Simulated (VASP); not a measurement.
# Zr2AlC (P6_3/mmc) in VASP: relaxation of shape and atoms at fixed volume with PBEsol

Aim: the relaxation of shape and atoms at fixed volume of Zr2AlC with PBEsol.

All numbers are computed with VASP 6.6.1; they aren't measurements. Logs are shortened: lines on timing, memory, paths and dates and some standing lists are left out, and cuts for length are marked.

**1. The cell of the first run**

Symmetry: P6_3/mmc, No. 194, hexagonal system. Conventional cell: a = 3.225 Å, b = 3.225 Å, c = 14.202 Å, α = 90.00°, β = 90.00°, γ = 120.00°. Zr (site symmetry 3m) has 3 C at 2.24 Å and 3 Al at 2.97 Å and 9 Zr at 3.10 to 3.22 Å within 3.3 Å. Al (site symmetry -6m2) has 6 Zr at 2.97 Å and 6 Al at 3.22 Å and 6 C at 4.01 Å within 4.1 Å. Within 3.0 Å of C (site symmetry -3m) lie 6 Zr at 2.24 Å.

**2. Relaxation of shape and atoms at fixed volume, PBEsol (15.99 Å³/atom)**

Contents of INCAR:

```
SYSTEM = Zr2AlC
  PREC = Accurate
  ENCUT = 600
  EDIFF = 1E-7
  ISMEAR = 0
  SIGMA = 0.1
  LREAL = .FALSE.
  LASPH = .TRUE.
  NELM = 120
  ALGO = Normal
  ISIF = 4
  LWAVE = .FALSE.
  LCHARG = .FALSE.
  GGA = PS
  IBRION = 2
  NSW = 50
  EDIFFG = -0.01
  GGA_COMPAT = .FALSE.
  NELMIN = 4
```

Contents of KPOINTS:

```
Automatic mesh
0
G
  12 12 4
  0 0 0
```

Contents of POSCAR:

```
Zr2AlC
1.0
    3.2246127622      0.0000000000      0.0000000000
   -1.6123063811      2.7925965694      0.0000000000
    0.0000000000      0.0000000000     14.2021176500
Zr Al C
4 2 2
Direct
    0.3333333333      0.6666666667      0.0873781219
    0.6666666667      0.3333333333      0.5873781219
    0.6666666667      0.3333333333      0.9126218781
    0.3333333333      0.6666666667      0.4126218781
    0.3333333333      0.6666666667      0.7500000000
    0.6666666667      0.3333333333      0.2500000000
    0.0000000000      0.0000000000      0.0000000000
    0.0000000000      0.0000000000      0.5000000000
```

Potentials or basis: VASP PAW PBE potentials, release 64 (Zr_sv, Al, C).

The run is started by

```bash
$ cat potpaw_PBE.64/Zr_sv/POTCAR potpaw_PBE.64/Al/POTCAR potpaw_PBE.64/C/POTCAR > POTCAR
$ mpirun -np 1 vasp_std > vasp.out
```

OUTCAR:

```text
SYSTEM = Zr2AlC
   PREC = Accurate
   ENCUT = 600
   EDIFF = 1E-7
   ISMEAR = 0
   LREAL = .FALSE.
   LASPH = .TRUE.
   NELM = 120
   ISIF = 4
   GGA = PS
   IBRION = 2
   NSW = 50
   EDIFFG = -0.01
   NELMIN = 4

 ion  position               nearest neighbor table
   1  0.333  0.667  0.087-   7 2.24   7 2.24   7 2.24   6 2.97   6 2.97   6 2.97   3 3.10   3 3.10
                             3 3.10
   2  0.667  0.333  0.587-   8 2.24   8 2.24   8 2.24   5 2.97   5 2.97   5 2.97   4 3.10   4 3.10
                             4 3.10
   3  0.667  0.333  0.913-   7 2.24   7 2.24   7 2.24   5 2.97   5 2.97   5 2.97   1 3.10   1 3.10
                             1 3.10
   4  0.333  0.667  0.413-   8 2.24   8 2.24   8 2.24   6 2.97   6 2.97   6 2.97   2 3.10   2 3.10
                             2 3.10
   5  0.333  0.667  0.750-   2 2.97   3 2.97   2 2.97   3 2.97   2 2.97   3 2.97
   6  0.667  0.333  0.250-   1 2.97   4 2.97   1 2.97   4 2.97   1 2.97   4 2.97
   7  0.000  0.000  0.000-   1 2.24   3 2.24   1 2.24   3 2.24   3 2.24   1 2.24
   8  0.000  0.000  0.500-   2 2.24   4 2.24   4 2.24   2 2.24   2 2.24   4 2.24

  LATTYP: Found a hexagonal cell.
 ALAT       =     3.2246127622
 C/A-ratio  =     4.4042862500

  Lattice vectors:

 A1 = (   3.2246127622,   0.0000000000,   0.0000000000)
 A2 = (  -1.6123063811,   2.7925965694,   0.0000000000)
 A3 = (   0.0000000000,   0.0000000000,  14.2021176500)

Analysis of symmetry for initial positions (statically):
=====================================================================
 Subroutine PRICEL returns:
 Original cell was already a primitive cell.

 Routine SETGRP: Setting up the symmetry group for a
 hexagonal supercell.

 Subroutine GETGRP returns: Found 24 space group operations
 (whereof 12 operations were pure point group operations)
 out of a pool of 24 trial point group operations.

The static configuration has the point symmetry D_3d.
 The point group associated with its full space group is D_6h.

Analysis of symmetry for dynamics (positions and initial velocities):
=====================================================================
 Subroutine PRICEL returns:
 Original cell was already a primitive cell.

 Routine SETGRP: Setting up the symmetry group for a
 hexagonal supercell.

 Subroutine GETGRP returns: Found 24 space group operations
 (whereof 12 operations were pure point group operations)
 out of a pool of 24 trial point group operations.

The dynamic configuration has the point symmetry D_3d.
 The point group associated with its full space group is D_6h.

 Subroutine INISYM returns: Found 24 space group operations
 (whereof 12 operations are pure point group operations),
 and found     1 'primitive' translations

----------------------------------------------------------------------------------------

                                     Primitive cell

  volume of cell :     127.8907

  direct lattice vectors                    reciprocal lattice vectors
     3.224612762  0.000000000  0.000000000     0.310114756  0.179044838  0.000000000
    -1.612306381  2.792596569  0.000000000     0.000000000  0.358089676  0.000000000
     0.000000000  0.000000000 14.202117650     0.000000000  0.000000000  0.070412035

  length of vectors
     3.224612762  3.224612762 14.202117650     0.358089676  0.358089676  0.070412035

  position of ions in fractional coordinates (direct lattice)
     0.333333333  0.666666667  0.087378122
     0.666666667  0.333333333  0.587378122
     0.666666667  0.333333333  0.912621878
     0.333333333  0.666666667  0.412621878
     0.333333333  0.666666667  0.750000000
     0.666666667  0.333333333  0.250000000
     0.000000000  0.000000000  0.000000000
     0.000000000  0.000000000  0.500000000

  ion indices of the primitive-cell ions
   primitive index   ion index
                 1           1
                 2           2
                 3           3
                 4           4
                 5           5
                 6           6
                 7           7
                 8           8

----------------------------------------------------------------------------------------

 KPOINTS: Automatic mesh

Automatic generation of k-mesh.
 Grid dimensions read from file:
 generate k-points for:   12   12    4

 Generating k-lattice:

  Cartesian coordinates                     Fractional coordinates (reciprocal lattice)
     0.025842896  0.014920403  0.000000000     0.083333333 -0.000000000  0.000000000
     0.000000000  0.029840806  0.000000000     0.000000000  0.083333333  0.000000000
     0.000000000  0.000000000  0.017603009     0.000000000  0.000000000  0.250000000

  Length of vectors
     0.029840806  0.029840806  0.017603009

  Shift w.r.t. Gamma in fractional coordinates (k-lattice)
     0.000000000  0.000000000  0.000000000

 Subroutine IBZKPT returns following result:
 ===========================================

 Found     57 irreducible k-points:

 Following reciprocal coordinates:
            Coordinates               Weight
  0.000000  0.000000  0.000000      1.000000
  0.083333 -0.000000  0.000000      6.000000
  0.166667 -0.000000  0.000000      6.000000
  0.250000 -0.000000  0.000000      6.000000
  0.333333 -0.000000  0.000000      6.000000
  0.416667 -0.000000  0.000000      6.000000
[... 16 lines left out ...]
  0.250000 -0.000000  0.250000     12.000000
  0.333333 -0.000000  0.250000     12.000000
 [... further k-points ...]
   k-points           NKPTS =     57   k-points in BZ     NKDIM =     57   number of bands    NBANDS=     37
   number of dos      NEDOS =    301   number of ions     NIONS =      8
   total plane-waves  NPLWV =  94080
   dimension x,y,z NGX =    28 NGY =   28 NGZ =  120
   dimension x,y,z NGXF=    56 NGYF=   56 NGZF=  240
   ions per type =               4   2   2
   NGX,Y,Z   is equivalent  to a cutoff of  14.44, 14.44, 14.05 a.u.
   NGXF,Y,Z  is equivalent  to a cutoff of  28.87, 28.87, 28.09 a.u.
 SYSTEM =  Zr2AlC
   PREC   = accura    normal or accurate (medium, high low for compatibility)
   ISTART =      0    job   : 0-new  1-cont  2-samecut
   ICHARG =      2    charge: 1-file 2-atom 10-const
   ISPIN  =      1    spin polarized calculation?
   LNONCOLLINEAR =      F non collinear calculations
   LSORBIT =      F    spin-orbit coupling
   LASPH  =      T    aspherical Exc in radial PAW
   ENCUT  =  600.0 eV  44.10 Ry    6.64 a.u.   6.44  6.44 28.37*2*pi/ulx,y,z
   NELM   =    120;   NELMIN=  4; NELMDL= -5     # of ELM steps
   EDIFF  = 0.1E-06   stopping-criterion for ELM
   LREAL  =      F    real-space projection
   EDIFFG = -.1E-01   stopping-criterion for IOM
   NSW    =     50    number of steps for IOM
   IBRION =      2    ionic relax: 0-MD 1-quasi-New 2-CG
   NFREE  =      1    steps in history (QN), initial steepest desc. (CG)
   ISIF   =      4    stress and relaxation
   ISYM   =      2    0-nonsym 1-usesym 2-fastsym
   POTIM  = 0.5000    time-step for ionic-motion
   TEBEG  =    0.0;   TEEND  =   0.0 temperature during run
   PSTRESS=    0.0 pullay stress
   NELECT =      62.0000    total number of electrons
   NUPDOWN=      -1.0000    fix difference up-down
   EMIN   =  10.00;   EMAX   =-10.00  energy-range for DOS
   EFERMI =   0.00;   METHOD = LEGACY
   ISMEAR =     0;   SIGMA  =   0.10  broadening in eV -4-tet -1-fermi 0-gaus
   EFERMI_NEDOS =   21; number of points for ismear=-14 and -15
   IALGO  =     38    algorithm
   IMIX   =      4    mixing-type and parameters
     AMIX     =   0.40;   BMIX     =  1.00
     AMIX_MAG =   1.60;   BMIX_MAG =  1.00
  volume/ion in A,a.u.               =      15.99       107.88
  Fermi-wavevector in a.u.,A,eV,Ry     =   1.286054  2.430289 22.503140  1.653934
  Thomas-Fermi vector in A             =   2.418151
   LORBIT       =      0    0 simple, 1 ext, 2 COOP (PROOUT), +10 PAW based schemes
   GGA     = PS    functional components
   LHFCALC =     F    Hartree Fock is set to
   AEXX    =    0.0000 exact exchange contribution
   IVDW    =     0    specifies the selected vdW correction
   LEPSILON=     F    determine dielectric tensor
   LRPA    =     F    only Hartree local field effects (RPA)
 conjugate gradient relaxation of ions
 non-spin polarized calculation
 Gauss-broadening in eV      SIGMA  =   0.10
  energy-cutoff  :      600.00
  volume of cell :      127.89
 maximum number of plane-waves:      4307
 NGX is ok and might be reduce to    28
   NGX = 13   NGY = 13   NGZ = 57

--------------------------------------- Ionic step        1  -------------------------------------------

 number of electron      62.0000000 magnetization

 Free energy of the ion-electron system (eV)
  ---------------------------------------------------
  ext. energy  EPLUGINS =         0.00000000
  ---------------------------------------------------
  free energy    TOTEN  =       -69.21160849 eV

  energy without entropy =      -69.19845613  energy(sigma->0) =      -69.20503231

------------------------ aborting loop because EDIFF is reached ----------------------------------------

  FORCE on cell =-STRESS in cart. coord.  units (eV):
  Direction    XX          YY          ZZ          XY          YZ          ZX
  --------------------------------------------------------------------------------------
  -------------------------------------------------------------------------------------
  Total        8.0047191      8.0047191      8.4336920     -0.0000000     -0.0000000     -0.0000000
  in kB      100.2808032    100.2808032    105.6548520     -0.0000000     -0.0000000     -0.0000000
  external PRESSURE =     102.0721528 kB  Pullay stress =       0.0000000 kB
[... 111 lines left out ...]
  energy  without entropy=      -69.2067017932  energy(sigma->0) =      -69.21435234

--------------------------------------- Ionic step        4  -------------------------------------------

 number of electron      62.0000000 magnetization

 Free energy of the ion-electron system (eV)
  ---------------------------------------------------
  ext. energy  EPLUGINS =         0.00000000
  ---------------------------------------------------
  free energy    TOTEN  =       -69.22273699 eV

  energy without entropy =      -69.20719400  energy(sigma->0) =      -69.21496549

 E-fermi :   8.7075     XC(G=0): -11.4587

 val. band max:        8.7061790549   @ k =   0.1667   0.1667   0.0000
 cond. band min:       8.7107037802   @ k =   0.2500   0.0833   0.2500
 fundamental gap:      0.0045247253
 Fermi energy:         8.7075422658

 k-point     1 :       0.0000    0.0000    0.0000
  band No.  band energies     occupation
      1     -39.1412      2.00000
      2     -39.1409      2.00000
      3     -39.0325      2.00000
      4     -39.0322      2.00000
      5     -17.7681      2.00000
      6     -17.7565      2.00000
[... 949 lines left out ...]
     36      11.6506      0.00000
     37      11.7776      0.00000

 [... further k-points ...]
[... 5 lines left out ...]
  --------------------------------------------------------------------------------------
  -------------------------------------------------------------------------------------
  Total        7.5232885      7.5232885      7.4345227     -0.0000000      0.0000000      0.0000000
  in kB       94.2495799     94.2495799     93.1375480     -0.0000000      0.0000000      0.0000000
  external PRESSURE =      93.8789026 kB  Pullay stress =       0.0000000 kB
[... 23 lines left out ...]
  FREE ENERGIE OF THE ION-ELECTRON SYSTEM (eV)
  ---------------------------------------------------
  free  energy   TOTEN  =       -69.2227369866 eV

  energy  without entropy=      -69.2071940032  energy(sigma->0) =      -69.21496549

 reached required accuracy - stopping structural energy minimisation
```

Wall time 9.2 min (1 thread of Intel Xeon 6975P-C (Granite Rapids), shared host); peak memory 0.49 GiB.

What came out:

* Free energy: -69.2227 eV
* Energy gained by relaxing: 1.4 meV/atom
* Ionic steps: 4
* Pressure after relaxing: 9.4 GPa
* Largest force after relaxing: 0.003 eV/Å
* Band gap on the k mesh: zero (bands 31 and 32 overlap by 2.06 eV)

Forces in eV/Å, atoms in the order of the input:
```
Zr   0.000  0.000  0.003
Zr   0.000  0.000  0.003
Zr   0.000  0.000 -0.003
Zr   0.000  0.000 -0.003
Al   0.000  0.000  0.000
Al   0.000  0.000  0.000
C    0.000  0.000  0.000
C    0.000  0.000  0.000
```

The path:
```csv
step,energy change (eV),largest force (eV/Å),pressure (GPa),volume (Å³)
1,0.0000,0.3664,10.21,127.89
2,-0.0096,0.0784,9.22,127.89
3,-0.0104,0.0134,9.43,127.89
4,-0.0111,0.0034,9.39,127.89
```

Final structure:
```yaml
crystal:
  lattice:
    - [3.22578, 0.00000, 0.00000]
    - [-1.61289, 2.79361, 0.00000]
    - [0.00000, 0.00000, 14.19180]
  atoms:
    - { symbol: Zr, position: [0.33333, 0.66667, 0.08846] }
    - { symbol: Zr, position: [0.66667, 0.33333, 0.58846] }
    - { symbol: Zr, position: [0.66667, 0.33333, 0.91154] }
    - { symbol: Zr, position: [0.33333, 0.66667, 0.41154] }
    - { symbol: Al, position: [0.33333, 0.66667, 0.75000] }
    - { symbol: Al, position: [0.66667, 0.33333, 0.25000] }
    - { symbol: C, position: [0.00000, 0.00000, 0.00000] }
    - { symbol: C, position: [0.00000, 0.00000, 0.50000] }
```

Levels at points of the mesh, in eV from the Fermi level:
```tsv
k point	band 29	band 30	band 31	band 32	band 33	band 34	band 35	band 36
(0.00, 0.00, 0.00)	0.24	0.93	1.40	1.40	1.45	1.45	2.86	2.86
(0.50, 0.00, 0.00)	-1.53	-1.43	-0.35	-0.23	2.38	2.93	3.10	3.29
(0.00, 0.00, 0.50)	0.66	0.66	1.43	1.43	1.43	1.43	2.95	2.95
(0.50, 0.00, 0.50)	-1.43	-1.43	-0.29	-0.29	2.85	2.85	3.21	3.21
```

Caveat: the PAW data sets were made with another functional, which shifts forces and pressure a little.
